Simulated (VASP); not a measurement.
# KSnSb in VASP: reference runs

Reference runs on KSnSb: the cell as given.

Everything below comes from runs of VASP 6.6.1. Logs are shortened: lines on timing, memory, paths and dates and some standing lists are left out, and cuts for length are marked.

### 1 The cell of the first run

The cell holds a slab with vacuum, 12 atoms: a = 4.350 Å, b = 4.350 Å, c = 38.779 Å, α = 90.00°, β = 90.00°, γ = 120.00°.

### 2 Single point, PBE (the (0 0 1) slab of KSnSb, cut from the database cell, not relaxed)

Contents of INCAR:

```
SYSTEM = KSnSb
ALGO     = Normal         ! electronic algorithm
DIPOL    = 0.5 0.5 0.495
EDIFF    = 1E-7           ! SCF threshold, eV
ENCUT    = 520            ! plane-wave cutoff, eV
GGA      = PE             ! functional
IDIPOL   = 3            
ISIF     = 2              ! what is computed and relaxed
ISMEAR   = -1             ! smearing method
LASPH    = .TRUE.         ! aspherical terms in the spheres
LCHARG   = .TRUE.         ! write CHGCAR
LDIPOL   = .TRUE.       
LELF     = .TRUE.         ! ELF
LREAL    = .FALSE.        ! projectors in reciprocal space
LVACPOTAV= .TRUE.       
LVHAR    = .TRUE.       
LWAVE    = .FALSE.        ! write WAVECAR
NBANDS   = 68             ! bands
NELM     = 80             ! most SCF steps
PREC     = Accurate       ! precision mode
SIGMA    = 0.05           ! smearing width, eV
```

Contents of KPOINTS:

```
k-points
0
G
  7 7 1
  0 0 0
```

Contents of POSCAR:

```
KSnSb
1.0
    4.3499997807      0.0000000000      0.0000000000
   -2.1749998904      3.7672103165      0.0000000000
    0.0000000000      0.0000000000     38.7786395000
Sb Sn K
4 4 4
Direct
    0.3333333333      0.6666666666      0.1934054443
    0.6666666667      0.3333333334      0.3628415071
    0.3333333333      0.6666666666      0.5322775700
    0.6666666667      0.3333333334      0.7017136328
    0.0000000000      0.0000000000      0.2299019722
    0.0000000000      0.0000000000      0.3993380351
    0.0000000000      0.0000000000      0.5687740979
    0.0000000000      0.0000000000      0.7382101608
    0.3333333333      0.6666666666      0.2982863672
    0.6666666667      0.3333333334      0.4677224300
    0.3333333333      0.6666666666      0.6371584929
    0.6666666667      0.3333333334      0.8065945557
```

Potentials or basis: VASP PAW PBE potentials, release 64 (Sb, Sn_d, K_sv).

Run with:

```console
$ cat potpaw_PBE.64/Sb/POTCAR potpaw_PBE.64/Sn_d/POTCAR potpaw_PBE.64/K_sv/POTCAR > POTCAR
$ mpirun -np 1 vasp_std > vasp.out
```

OUTCAR:

```text
SYSTEM = KSnSb
   EDIFF = 1E-7
   ENCUT = 520
   GGA = PE
   ISIF = 2
   ISMEAR = -1
   LASPH = .TRUE.
   LREAL = .FALSE.
   NELM = 80
   PREC = Accurate

 ion  position               nearest neighbor table
   1  0.333  0.667  0.193-   5 2.88   5 2.88   5 2.88
   2  0.667  0.333  0.363-   6 2.88   6 2.88   6 2.88   9 3.55   9 3.55   9 3.55
   3  0.333  0.667  0.532-   7 2.88   7 2.88   7 2.88  10 3.55  10 3.55  10 3.55
   4  0.667  0.333  0.702-   8 2.88   8 2.88   8 2.88  11 3.55  11 3.55  11 3.55
   5  0.000  0.000  0.230-   1 2.88   1 2.88   1 2.88   9 3.65   9 3.65   9 3.65
   6  0.000  0.000  0.399-   2 2.88   2 2.88   2 2.88  10 3.65  10 3.65  10 3.65
   7  0.000  0.000  0.569-   3 2.88   3 2.88   3 2.88  11 3.65  11 3.65  11 3.65
   8  0.000  0.000  0.738-   4 2.88   4 2.88   4 2.88  12 3.65  12 3.65  12 3.65
   9  0.333  0.667  0.298-   2 3.55   2 3.55   2 3.55   5 3.65   5 3.65   5 3.65
  10  0.667  0.333  0.468-   3 3.55   3 3.55   3 3.55   6 3.65   6 3.65   6 3.65
  11  0.333  0.667  0.637-   4 3.55   4 3.55   4 3.55   7 3.65   7 3.65   7 3.65
  12  0.667  0.333  0.807-   8 3.65   8 3.65   8 3.65

  LATTYP: Found a hexagonal cell.
 ALAT       =     4.3499997807
 C/A-ratio  =     8.9146302195

  Lattice vectors:

 A1 = (   4.3499997807,   0.0000000000,   0.0000000000)
 A2 = (  -2.1749998904,   3.7672103165,   0.0000000000)
 A3 = (   0.0000000000,   0.0000000000,  38.7786395000)

Analysis of symmetry for initial positions (statically):
=====================================================================
 Subroutine PRICEL returns:
 Original cell was already a primitive cell.

 Routine SETGRP: Setting up the symmetry group for a
 hexagonal supercell.

 Subroutine GETGRP returns: Found  6 space group operations
 (whereof  6 operations were pure point group operations)
 out of a pool of 24 trial point group operations.

The static configuration has the point symmetry C_3v.

Analysis of symmetry for dynamics (positions and initial velocities):
=====================================================================
 Subroutine PRICEL returns:
 Original cell was already a primitive cell.

 Routine SETGRP: Setting up the symmetry group for a
 hexagonal supercell.

 Subroutine GETGRP returns: Found  6 space group operations
 (whereof  6 operations were pure point group operations)
 out of a pool of 24 trial point group operations.

The dynamic configuration has the point symmetry C_3v.

 Subroutine INISYM returns: Found  6 space group operations
 (whereof  6 operations are pure point group operations),
 and found     1 'primitive' translations

----------------------------------------------------------------------------------------

                                     Primitive cell

  volume of cell :     635.4797

  direct lattice vectors                    reciprocal lattice vectors
     4.349999781  0.000000000  0.000000000     0.229885069  0.132724207  0.000000000
    -2.174999890  3.767210316  0.000000000     0.000000000  0.265448413  0.000000000
     0.000000000  0.000000000 38.778639500     0.000000000  0.000000000  0.025787393

  length of vectors
     4.349999781  4.349999781 38.778639500     0.265448413  0.265448413  0.025787393

  position of ions in fractional coordinates (direct lattice)
     0.333333333  0.666666667  0.193405444
     0.666666667  0.333333333  0.362841507
     0.333333333  0.666666667  0.532277570
     0.666666667  0.333333333  0.701713633
     0.000000000  0.000000000  0.229901972
     0.000000000  0.000000000  0.399338035
     0.000000000  0.000000000  0.568774098
     0.000000000  0.000000000  0.738210161
     0.333333333  0.666666667  0.298286367
     0.666666667  0.333333333  0.467722430
     0.333333333  0.666666667  0.637158493
     0.666666667  0.333333333  0.806594556

  ion indices of the primitive-cell ions
   primitive index   ion index
                 1           1
                 2           2
                 3           3
                 4           4
                 5           5
                 6           6
                 7           7
                 8           8
                 9           9
                10          10
                11          11
                12          12

----------------------------------------------------------------------------------------

 KPOINTS: k-points

Automatic generation of k-mesh.
 Grid dimensions read from file:
 generate k-points for:    7    7    1

 Generating k-lattice:

  Cartesian coordinates                     Fractional coordinates (reciprocal lattice)
     0.032840724  0.018960601  0.000000000     0.142857143  0.000000000  0.000000000
     0.000000000  0.037921202  0.000000000     0.000000000  0.142857143  0.000000000
     0.000000000  0.000000000  0.025787393     0.000000000  0.000000000  1.000000000

  Length of vectors
     0.037921202  0.037921202  0.025787393

  Shift w.r.t. Gamma in fractional coordinates (k-lattice)
     0.000000000  0.000000000  0.000000000

 Subroutine IBZKPT returns following result:
 ===========================================

 Found      8 irreducible k-points:

 Following reciprocal coordinates:
            Coordinates               Weight
  0.000000  0.000000  0.000000      1.000000
  0.142857  0.000000  0.000000      6.000000
  0.285714 -0.000000  0.000000      6.000000
  0.428571  0.000000  0.000000      6.000000
  0.142857  0.142857  0.000000      6.000000
  0.285714  0.142857  0.000000     12.000000
  0.428571  0.142857  0.000000      6.000000
  0.285714  0.285714  0.000000      6.000000
   k-points           NKPTS =      8   k-points in BZ     NKDIM =      8   number of bands    NBANDS=     68
   number of dos      NEDOS =    301   number of ions     NIONS =     12
   total plane-waves  NPLWV = 294912
   dimension x,y,z NGX =    32 NGY =   32 NGZ =  288
   dimension x,y,z NGXF=    64 NGYF=   64 NGZF=  576
   ions per type =               4   4   4
   NGX,Y,Z   is equivalent  to a cutoff of  12.23, 12.23, 12.35 a.u.
   NGXF,Y,Z  is equivalent  to a cutoff of  24.46, 24.46, 24.69 a.u.
 SYSTEM =  KSnSb
   PREC   = accura    normal or accurate (medium, high low for compatibility)
   ISTART =      0    job   : 0-new  1-cont  2-samecut
   ICHARG =      2    charge: 1-file 2-atom 10-const
   ISPIN  =      1    spin polarized calculation?
   LNONCOLLINEAR =      F non collinear calculations
   LSORBIT =      F    spin-orbit coupling
   LASPH  =      T    aspherical Exc in radial PAW
   ENCUT  =  520.0 eV  38.22 Ry    6.18 a.u.   8.09  8.09 72.10*2*pi/ulx,y,z
   NELM   =     80;   NELMIN=  2; NELMDL= -5     # of ELM steps
   EDIFF  = 0.1E-06   stopping-criterion for ELM
   LREAL  =      F    real-space projection
   EDIFFG = 0.1E-05   stopping-criterion for IOM
   NSW    =      0    number of steps for IOM
   IBRION =     -1    ionic relax: 0-MD 1-quasi-New 2-CG
   NFREE  =      0    steps in history (QN), initial steepest desc. (CG)
   ISIF   =      2    stress and relaxation
   ISYM   =      2    0-nonsym 1-usesym 2-fastsym
   POTIM  = 0.5000    time-step for ionic-motion
   TEBEG  =    0.0;   TEEND  =   0.0 temperature during run
   PSTRESS=    0.0 pullay stress
   NELECT =     112.0000    total number of electrons
   NUPDOWN=      -1.0000    fix difference up-down
   EMIN   =  10.00;   EMAX   =-10.00  energy-range for DOS
   EFERMI =   0.00;   METHOD = LEGACY
   ISMEAR =    -1;   SIGMA  =   0.05  broadening in eV -4-tet -1-fermi 0-gaus
   EFERMI_NEDOS =   21; number of points for ismear=-14 and -15
   IALGO  =     38    algorithm
   IMIX   =      4    mixing-type and parameters
     AMIX     =   0.40;   BMIX     =  1.00
     AMIX_MAG =   1.60;   BMIX_MAG =  1.00
  volume/ion in A,a.u.               =      52.96       357.37
  Fermi-wavevector in a.u.,A,eV,Ry     =   0.917868  1.734519 11.462662  0.842482
  Thomas-Fermi vector in A             =   2.042886
   LORBIT       =      0    0 simple, 1 ext, 2 COOP (PROOUT), +10 PAW based schemes
   GGA     = PE    functional components
   LHFCALC =     F    Hartree Fock is set to
   AEXX    =    0.0000 exact exchange contribution
   IVDW    =     0    specifies the selected vdW correction
   LEPSILON=     F    determine dielectric tensor
   LRPA    =     F    only Hartree local field effects (RPA)
 non-spin polarized calculation
  energy-cutoff  :      520.00
  volume of cell :      635.48
 maximum number of plane-waves:     17150
   NGX = 17   NGY = 17   NGZ =145

 number of electron     112.0000002 magnetization

 dipolmoment           0.000000      0.000000     -0.187497 electrons x Angstroem

 Free energy of the ion-electron system (eV)
  ---------------------------------------------------
  ext. energy  EPLUGINS =         0.00000000
  ---------------------------------------------------
  free energy    TOTEN  =       -38.93796425 eV

  energy without entropy =      -38.90261565  energy(sigma->0) =      -38.92028995

 E-fermi :   1.6075     XC(G=0):  -6.0569

 val. band max:        1.5199538008   @ k =   0.2857  -0.0000   0.0000
 cond. band min:       1.6454080895   @ k =   0.0000   0.0000   0.0000
 fundamental gap:      0.1254542887
 Fermi energy:         1.6074886774

 k-point     1 :       0.0000    0.0000    0.0000
  band No.  band energies     occupation
      1     -30.5818      2.00000
      2     -29.8560      2.00000
      3     -29.7597      2.00000
      4     -29.3962      2.00000
      5     -20.0916      2.00000
      6     -20.0916      2.00000
[... 60 lines left out ...]
     67       3.9214      0.00000
     68       3.9214      0.00000

 k-point     2 :       0.1429    0.0000    0.0000
  band No.  band energies     occupation
      1     -30.5804      2.00000
      2     -29.8545      2.00000
      3     -29.7582      2.00000
      4     -29.3947      2.00000
      5     -20.0929      2.00000
      6     -20.0893      2.00000
[... 60 lines left out ...]
     67       4.1378      0.00000
     68       4.3057      0.00000

 k-point     3 :       0.2857   -0.0000    0.0000
  band No.  band energies     occupation
      1     -30.5772      2.00000
      2     -29.8512      2.00000
      3     -29.7549      2.00000
      4     -29.3914      2.00000
      5     -20.0960      2.00000
      6     -20.0841      2.00000
[... 344 lines left out ...]
     67       4.1474      0.00000
     68       4.3697      0.00000

 k-point     8 :       0.2857    0.2857    0.0000
  band No.  band energies     occupation
      1     -30.5736      2.00000
      2     -29.8475      2.00000
      3     -29.7511      2.00000
      4     -29.3876      2.00000
      5     -20.0953      2.00000
      6     -20.0827      2.00000
[... 60 lines left out ...]
     67       4.4012      0.00000
     68       4.5435      0.00000

------------------------ aborting loop because EDIFF is reached ----------------------------------------

  FORCE on cell =-STRESS in cart. coord.  units (eV):
  Direction    XX          YY          ZZ          XY          YZ          ZX
  --------------------------------------------------------------------------------------
  -------------------------------------------------------------------------------------
  Total        4.8288407      4.8288407      2.3049869     -0.0000000     -0.0000000      0.0000000
  in kB       12.1745184     12.1745184      5.8113547     -0.0000000     -0.0000000      0.0000000
  external PRESSURE =      10.0534639 kB  Pullay stress =       0.0000000 kB

 VOLUME and BASIS-vectors are now :
 -----------------------------------------------------------------------------
  energy-cutoff  :      520.00
  volume of cell :      635.48
      direct lattice vectors                 reciprocal lattice vectors
     4.349999781  0.000000000  0.000000000     0.229885069  0.132724207  0.000000000
    -2.174999890  3.767210316  0.000000000     0.000000000  0.265448413  0.000000000
     0.000000000  0.000000000 38.778639500     0.000000000  0.000000000  0.025787393

 POSITION                                       TOTAL-FORCE (eV/Angst)
 -----------------------------------------------------------------------------------
     -0.00000      2.51147      7.50000        -0.000000      0.000000      0.021624
      2.17500      1.25574     14.07050         0.000000      0.000000     -0.242095
     -0.00000      2.51147     20.64100        -0.000000      0.000000     -0.288547
      2.17500      1.25574     27.21150         0.000000      0.000000     -0.186019
      0.00000      0.00000      8.91529         0.000000     -0.000000      0.012443
      0.00000      0.00000     15.48579        -0.000000      0.000000      0.282257
      0.00000      0.00000     22.05629        -0.000000      0.000000      0.311187
      0.00000      0.00000     28.62679        -0.000000     -0.000000      0.295883
     -0.00000      2.51147     11.56714         0.000000      0.000000     -0.136884
      2.17500      1.25574     18.13764         0.000000      0.000000     -0.027903
     -0.00000      2.51147     24.70814         0.000000     -0.000000     -0.036229
      2.17500      1.25574     31.27864        -0.000000      0.000000     -0.005719
 -----------------------------------------------------------------------------------
    total drift:                               -0.000000      0.000000     -0.000116

  FREE ENERGIE OF THE ION-ELECTRON SYSTEM (eV)
  ---------------------------------------------------
  free  energy   TOTEN  =       -38.9379642483 eV

  energy  without entropy=      -38.9026156490  energy(sigma->0) =      -38.92028995

 vacuum level on the upper side and lower side of the slab         4.298         6.385
```

It took 15 min on 1 thread of Intel Xeon 6975P-C (Granite Rapids), shared host; peak memory 0.78 GiB.

Results:

```yaml
Free_energy: -38.9380 eV
Largest_force: 0.311 eV/Å
Band_gap_on_the_k_mesh: none (metal or under the smearing width)
Work_function_of_the_upper_face: 2.69 eV
Work_function_of_the_lower_face: 4.78 eV
```

Forces on the atoms (eV/Å):
```
Sb   0.000  0.000  0.022
Sb   0.000  0.000 -0.242
Sb   0.000  0.000 -0.289
Sb   0.000  0.000 -0.186
Sn   0.000  0.000  0.012
Sn   0.000  0.000  0.282
Sn   0.000  0.000  0.311
Sn   0.000  0.000  0.296
K    0.000  0.000 -0.137
K    0.000  0.000 -0.028
K    0.000  0.000 -0.036
K    0.000  0.000 -0.006
```

Levels at points of the mesh, in eV from the Fermi level:
```csv
k point,band 52,band 53,band 54,band 55,band 56,band 57,band 58,band 59,band 60,band 61
"(0.00, 0.00, 0.00)",-0.74,-0.74,-0.39,0.04,0.04,0.16,0.46,0.61,0.72,1.35
```
